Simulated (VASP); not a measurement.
# CaPb3 (P1) in VASP: further runs

One crystal, CaPb3, is run at these levels: PBEsol; tasks: single point.

Everything below comes from runs of VASP 6.6.1. Logs are shortened: lines on timing, memory, paths and dates and some standing lists are left out, and cuts for length are marked.

### Step 1. The crystal as given

The typed cell holds 4 atoms: a = 4.856 Å, b = 4.856 Å, c = 4.856 Å, α = 90.00°, β = 90.00°, γ = 90.00°.

### Step 2. Single point, PBEsol

Input file INCAR:

```
ALGO = Normal
EDIFF = 1E-6
ENCUT = 520
GGA = PS
ISIF = 2
ISMEAR = 0
LASPH = True
LCHARG = False
LREAL = False
LWAVE = False
NBANDS = 34
NELM = 100
PREC = Accurate
SIGMA = 0.1
```

Input file KPOINTS:

```
k-points
0
Gamma
  3 3 3
```

Input file POSCAR:

```
CaPb3
1.0
    4.8560217700      0.0000000000      0.0000000000
    0.0000000000      4.8560217700      0.0000000000
    0.0000000000      0.0000000000      4.8560217700
Ca Pb
1 3
Direct
   -0.0065164453      0.0043659195     -0.0271858336
    0.0141166995      0.4842700695      0.5032796630
    0.4967924598      0.0186280055      0.5100145999
    0.4856965458      0.4978797696     -0.0037751066
```

Potentials or basis: VASP PAW PBE potentials, release 64 (Ca_sv, Pb_d).

Started as:

```sh
$ cat potpaw_PBE.64/Ca_sv/POTCAR potpaw_PBE.64/Pb_d/POTCAR > POTCAR
$ mpirun -np 1 vasp_std > vasp.out
```

OUTCAR:

```text
EDIFF = 1E-6
   ENCUT = 520
   GGA = PS
   ISIF = 2
   ISMEAR = 0
   LASPH = True
   LREAL = False
   NELM = 100
   PREC = Accurate

 ion  position               nearest neighbor table
   1  0.993  0.004  0.973-   2 3.26   3 3.30   3 3.32   4 3.39   2 3.40   4 3.43   4 3.44   2 3.48
                             4 3.48   3 3.55   3 3.58   2 3.61
   2  0.014  0.484  0.503-   3 3.26   1 3.26   4 3.31   4 3.36   3 3.38   1 3.40   1 3.48   3 3.50
                             4 3.51   4 3.56   1 3.61   3 3.61
   3  0.497  0.019  0.510-   2 3.26   1 3.30   4 3.32   1 3.32   2 3.38   4 3.41   4 3.46   2 3.50
                             4 3.55   1 3.55   1 3.58   2 3.61
   4  0.486  0.498  0.996-   2 3.31   3 3.32   2 3.36   1 3.39   3 3.41   1 3.43   1 3.44   3 3.46
                             1 3.48   2 3.51   3 3.55   2 3.56

  LATTYP: Found a simple cubic cell.
 ALAT       =     4.8560217700

  Lattice vectors:

 A1 = (   4.8560217700,   0.0000000000,   0.0000000000)
 A2 = (   0.0000000000,   4.8560217700,   0.0000000000)
 A3 = (   0.0000000000,   0.0000000000,   4.8560217700)

Analysis of symmetry for initial positions (statically):
=====================================================================
 Subroutine PRICEL returns:
 Original cell was already a primitive cell.

 Routine SETGRP: Setting up the symmetry group for a
 simple cubic supercell.

 Subroutine GETGRP returns: Found  1 space group operations
 (whereof  1 operations were pure point group operations)
 out of a pool of 48 trial point group operations.

The static configuration has the point symmetry C_1 .

Analysis of symmetry for dynamics (positions and initial velocities):
=====================================================================
 Subroutine PRICEL returns:
 Original cell was already a primitive cell.

 Routine SETGRP: Setting up the symmetry group for a
 simple cubic supercell.

 Subroutine GETGRP returns: Found  1 space group operations
 (whereof  1 operations were pure point group operations)
 out of a pool of 48 trial point group operations.

The dynamic configuration has the point symmetry C_1 .

 Subroutine INISYM returns: Found  1 space group operations
 (whereof  1 operations are pure point group operations),
 and found     1 'primitive' translations

----------------------------------------------------------------------------------------
[... 85 lines left out ...]
   NELM   =    100;   NELMIN=  2; NELMDL= -5     # of ELM steps
   EDIFF  = 0.1E-05   stopping-criterion for ELM
   LREAL  =      F    real-space projection
   EDIFFG = 0.1E-04   stopping-criterion for IOM
   NSW    =      0    number of steps for IOM
   IBRION =     -1    ionic relax: 0-MD 1-quasi-New 2-CG
   NFREE  =      0    steps in history (QN), initial steepest desc. (CG)
   ISIF   =      2    stress and relaxation
   ISYM   =      2    0-nonsym 1-usesym 2-fastsym
   POTIM  = 0.5000    time-step for ionic-motion
   TEBEG  =    0.0;   TEEND  =   0.0 temperature during run
   PSTRESS=    0.0 pullay stress
   NELECT =      52.0000    total number of electrons
   NUPDOWN=      -1.0000    fix difference up-down
   EMIN   =  10.00;   EMAX   =-10.00  energy-range for DOS
   EFERMI =   0.00;   METHOD = LEGACY
   ISMEAR =     0;   SIGMA  =   0.10  broadening in eV -4-tet -1-fermi 0-gaus
   EFERMI_NEDOS =   21; number of points for ismear=-14 and -15
   IALGO  =     38    algorithm
   IMIX   =      4    mixing-type and parameters
     AMIX     =   0.40;   BMIX     =  1.00
     AMIX_MAG =   1.60;   BMIX_MAG =  1.00
  volume/ion in A,a.u.               =      28.63       193.19
  Fermi-wavevector in a.u.,A,eV,Ry     =   1.258332  2.377903 21.543465  1.583400
  Thomas-Fermi vector in A             =   2.391947
   LORBIT       =      0    0 simple, 1 ext, 2 COOP (PROOUT), +10 PAW based schemes
   GGA     = PS    functional components
   LHFCALC =     F    Hartree Fock is set to
   AEXX    =    0.0000 exact exchange contribution
   IVDW    =     0    specifies the selected vdW correction
   LEPSILON=     F    determine dielectric tensor
   LRPA    =     F    only Hartree local field effects (RPA)
 non-spin polarized calculation
 Gauss-broadening in eV      SIGMA  =   0.10
  energy-cutoff  :      520.00
  volume of cell :      114.51
 maximum number of plane-waves:      3090
   NGX = 19   NGY = 19   NGZ = 19

 number of electron      52.0000006 magnetization

 Free energy of the ion-electron system (eV)
  ---------------------------------------------------
  ext. energy  EPLUGINS =         0.00000000
  ---------------------------------------------------
  free energy    TOTEN  =       -15.44434162 eV

  energy without entropy =      -15.43574054  energy(sigma->0) =      -15.44004108

 E-fermi :   6.8916     XC(G=0): -10.2282

 val. band max:        6.6389101262   @ k =  -0.3333   0.3333   0.0000
 cond. band min:       6.9493317912   @ k =  -0.3333   0.3333   0.0000
 fundamental gap:      0.3104216650
 Fermi energy:         6.8915743700

 k-point     1 :       0.0000    0.0000    0.0000
  band No.  band energies     occupation
      1     -34.3839      2.00000
      2     -15.5158      2.00000
      3     -15.5125      2.00000
      4     -15.5109      2.00000
      5     -10.4350      2.00000
      6     -10.4273      2.00000
[... 507 lines left out ...]
     33      11.0066      0.00000
     34      11.0948      0.00000

------------------------ aborting loop because EDIFF is reached ----------------------------------------

  FORCE on cell =-STRESS in cart. coord.  units (eV):
  Direction    XX          YY          ZZ          XY          YZ          ZX
  --------------------------------------------------------------------------------------
  -------------------------------------------------------------------------------------
  Total       -0.3040795     -0.3279749     -0.1947540     -0.0320295     -0.0796051      0.0217446
  in kB       -4.2545716     -4.5889080     -2.7249278     -0.4481446     -1.1138059      0.3042423
  external PRESSURE =      -3.8561358 kB  Pullay stress =       0.0000000 kB

 VOLUME and BASIS-vectors are now :
 -----------------------------------------------------------------------------
  energy-cutoff  :      520.00
  volume of cell :      114.51
      direct lattice vectors                 reciprocal lattice vectors
     4.856021770  0.000000000  0.000000000     0.205929884  0.000000000  0.000000000
     0.000000000  4.856021770  0.000000000     0.000000000  0.205929884  0.000000000
     0.000000000  0.000000000  4.856021770     0.000000000  0.000000000  0.205929884

 POSITION                                       TOTAL-FORCE (eV/Angst)
 -----------------------------------------------------------------------------------
      4.82438      0.02120      4.72401        -0.130796     -0.321066      0.527091
      0.06855      2.35163      2.44394         0.064711      0.212288     -0.310470
      2.41243      0.09046      2.47664        -0.001487      0.038738     -0.349608
      2.35855      2.41772      4.83769         0.067572      0.070041      0.132987
 -----------------------------------------------------------------------------------
    total drift:                                0.000795      0.000824      0.001000

  FREE ENERGIE OF THE ION-ELECTRON SYSTEM (eV)
  ---------------------------------------------------
  free  energy   TOTEN  =       -15.4443416234 eV

  energy  without entropy=      -15.4357405377  energy(sigma->0) =      -15.44004108
```

Run time: 23 s. Hardware: 1 thread of Intel Xeon 6975P-C (Granite Rapids), shared host; peak memory 0.22 GiB.

Results:

```
Free energy            : -15.4443 eV
Pressure               : -0.4 GPa
Largest force          : 0.631 eV/Å
Band gap on the k mesh : none (metal or under the smearing width)
```

Forces in eV/Å, atoms in the order of the input:
```
Ca  -0.131 -0.321  0.527
Pb   0.065  0.212 -0.310
Pb  -0.001  0.039 -0.350
Pb   0.068  0.070  0.133
```

Stress tensor (GPa, compression positive):
```
-0.43 -0.04  0.03
-0.04 -0.46 -0.11
 0.03 -0.11 -0.27
```

Caveat: the k mesh is coarse (spacing up to 0.43 Å⁻¹), so the values aren't converged; the PAW data sets were made with another functional, which shifts forces and pressure a little. Spin-orbit coupling is left out, which matters for the levels of Pb.

### Step 3. Single point, PBEsol

Input file INCAR:

```
PREC     = Accurate       # precision mode
ENCUT    = 520            # plane-wave cutoff, eV
EDIFF    = 1E-7           # SCF threshold, eV
ISMEAR   = 0              # smearing method
SIGMA    = 0.1            # smearing width, eV
LREAL    = F              # projectors in reciprocal space
LASPH    = T              # aspherical terms in the spheres
NELM     = 100            # most SCF steps
ALGO     = Normal         # electronic algorithm
ISIF     = 2              # what is computed and relaxed
LWAVE    = F              # write WAVECAR
LCHARG   = F              # write CHGCAR
GGA      = PS             # functional
NBANDS   = 34             # bands
```

Input file KPOINTS:

```
Automatic mesh
0
Gamma
  3 3 3
```

Input file POSCAR:

```
CaPb3
1.0
    4.8560217700      0.0000000000      0.0000000000
    0.0000000000      4.8560217700      0.0000000000
    0.0000000000      0.0000000000      4.8560217700
Ca Pb
1 3
Direct
   -0.0055856422     -0.0116953759     -0.0433336196
    0.0352228652      0.4743356000      0.5156692286
    0.4939621595      0.0399606940      0.5092851962
    0.4741549995      0.4897646907     -0.0020844223
```

Potentials or basis: VASP PAW PBE potentials, release 64 (Ca_sv, Pb_d).

Started as:

```sh
$ cat potpaw_PBE.64/Ca_sv/POTCAR potpaw_PBE.64/Pb_d/POTCAR > POTCAR
$ mpirun -np 1 vasp_std > vasp.out
```

OUTCAR:

```text
PREC = Accurate
   ENCUT = 520
   EDIFF = 1E-7
   ISMEAR = 0
   LREAL = F
   LASPH = T
   NELM = 100
   ISIF = 2
   GGA = PS

 ion  position               nearest neighbor table
   1  0.994  0.988  0.957-   2 3.19   3 3.27   3 3.27   2 3.29   4 3.37   4 3.38   4 3.50   4 3.51
                             2 3.60   3 3.63   3 3.63
   2  0.035  0.474  0.516-   3 3.07   4 3.17   1 3.19   1 3.29   4 3.30   3 3.37   3 3.54   4 3.59
                             1 3.60   4 3.71   3 3.80
   3  0.494  0.040  0.509-   2 3.07   4 3.23   1 3.27   1 3.27   4 3.31   2 3.37   2 3.54   4 3.57
                             1 3.63   1 3.63   4 3.65   2 3.80
   4  0.474  0.490  0.998-   2 3.17   3 3.23   2 3.30   3 3.31   1 3.37   1 3.38   1 3.50   1 3.51
                             3 3.57   2 3.59   3 3.65   2 3.71

  LATTYP: Found a simple cubic cell.
 ALAT       =     4.8560217700

  Lattice vectors:

 A1 = (   4.8560217700,   0.0000000000,   0.0000000000)
 A2 = (   0.0000000000,   4.8560217700,   0.0000000000)
 A3 = (   0.0000000000,   0.0000000000,   4.8560217700)

Analysis of symmetry for initial positions (statically):
[... 165 lines left out ...]
  energy without entropy =      -15.32847491  energy(sigma->0) =      -15.33175989

 E-fermi :   6.9154     XC(G=0): -10.2075

 val. band max:        6.7127870563   @ k =  -0.3333   0.3333   0.0000
 cond. band min:       6.9452894557   @ k =  -0.3333   0.3333   0.0000
 fundamental gap:      0.2325023993
 Fermi energy:         6.9153673168

 k-point     1 :       0.0000    0.0000    0.0000
  band No.  band energies     occupation
      1     -34.4685      2.00000
      2     -15.6047      2.00000
      3     -15.5954      2.00000
      4     -15.5935      2.00000
      5     -10.4926      2.00000
      6     -10.4641      2.00000
[... 507 lines left out ...]
     33      10.9498      0.00000
     34      11.1197      0.00000

------------------------ aborting loop because EDIFF is reached ----------------------------------------

  FORCE on cell =-STRESS in cart. coord.  units (eV):
  Direction    XX          YY          ZZ          XY          YZ          ZX
  --------------------------------------------------------------------------------------
  -------------------------------------------------------------------------------------
  Total        0.8460187      0.7986479      0.7877382     -0.4375158     -0.0987296      0.1664544
  in kB       11.8371920     11.1743959     11.0217517     -6.1215645     -1.3813896      2.3289704
  external PRESSURE =      11.3444466 kB  Pullay stress =       0.0000000 kB

 VOLUME and BASIS-vectors are now :
 -----------------------------------------------------------------------------
  energy-cutoff  :      520.00
  volume of cell :      114.51
      direct lattice vectors                 reciprocal lattice vectors
     4.856021770  0.000000000  0.000000000     0.205929884  0.000000000  0.000000000
     0.000000000  4.856021770  0.000000000     0.000000000  0.205929884  0.000000000
     0.000000000  0.000000000  4.856021770     0.000000000  0.000000000  0.205929884

 POSITION                                       TOTAL-FORCE (eV/Angst)
 -----------------------------------------------------------------------------------
      4.82890      4.79923      4.64559        -0.293441     -0.257627      0.817327
      0.17104      2.30338      2.50410        -0.318493      0.456258     -0.653173
      2.39869      0.19405      2.47310         0.266051     -0.354718     -0.519975
      2.30251      2.37831      4.84590         0.345883      0.156087      0.355821
 -----------------------------------------------------------------------------------
    total drift:                                0.000041     -0.000251      0.000441

  FREE ENERGIE OF THE ION-ELECTRON SYSTEM (eV)
  ---------------------------------------------------
  free  energy   TOTEN  =       -15.3350448605 eV

  energy  without entropy=      -15.3284749129  energy(sigma->0) =      -15.33175989
```

stdout:

```text
POSCAR found type information on POSCAR CaPb
 POSCAR found :  2 types and       4 ions
 scaLAPACK will be used
 -----------------------------------------------------------------------------
|                                                                             |
|                                                                             |
|     You enforced a specific xc type in the INCAR file but a different       |
|     I HOPE YOU KNOW WHAT YOU ARE DOING!                                     |
|                                                                             |
 -----------------------------------------------------------------------------

 LDA part: xc-table for (Slater+PW92), standard interpolation
 POSCAR, INCAR and KPOINTS ok, starting setup
 FFT: planning ... GRIDC
 FFT: planning ... GRID_SOFT
 FFT: planning ... GRID
 WAVECAR not read
 entering main loop
```

Run time: 33 s. Hardware: 1 thread of Intel Xeon 6975P-C (Granite Rapids), shared host; peak memory 0.22 GiB.

Results:

```
Free energy            : -15.3350 eV
Pressure               : 1.1 GPa
Largest force          : 0.906 eV/Å
Band gap on the k mesh : none (metal or under the smearing width)
```

Forces on the atoms (eV/Å):
```
Ca  -0.293 -0.258  0.817
Pb  -0.318  0.456 -0.653
Pb   0.266 -0.355 -0.520
Pb   0.346  0.156  0.356
```

Stress tensor (GPa, compression positive):
```
 1.18 -0.61  0.23
-0.61  1.12 -0.14
 0.23 -0.14  1.10
```

Levels at points of the mesh, in eV from the Fermi level:
```tsv
k point	band 24	band 25	band 26	band 27	band 28	band 29
(0.00, 0.00, 0.00)	-2.94	-2.81	1.31	1.58	1.70	1.73
```

Caveat: the k mesh is coarse (spacing up to 0.43 Å⁻¹), so the values aren't converged; the PAW data sets were made with another functional, which shifts forces and pressure a little. The run has no spin-orbit coupling, so splittings on Pb are missing.
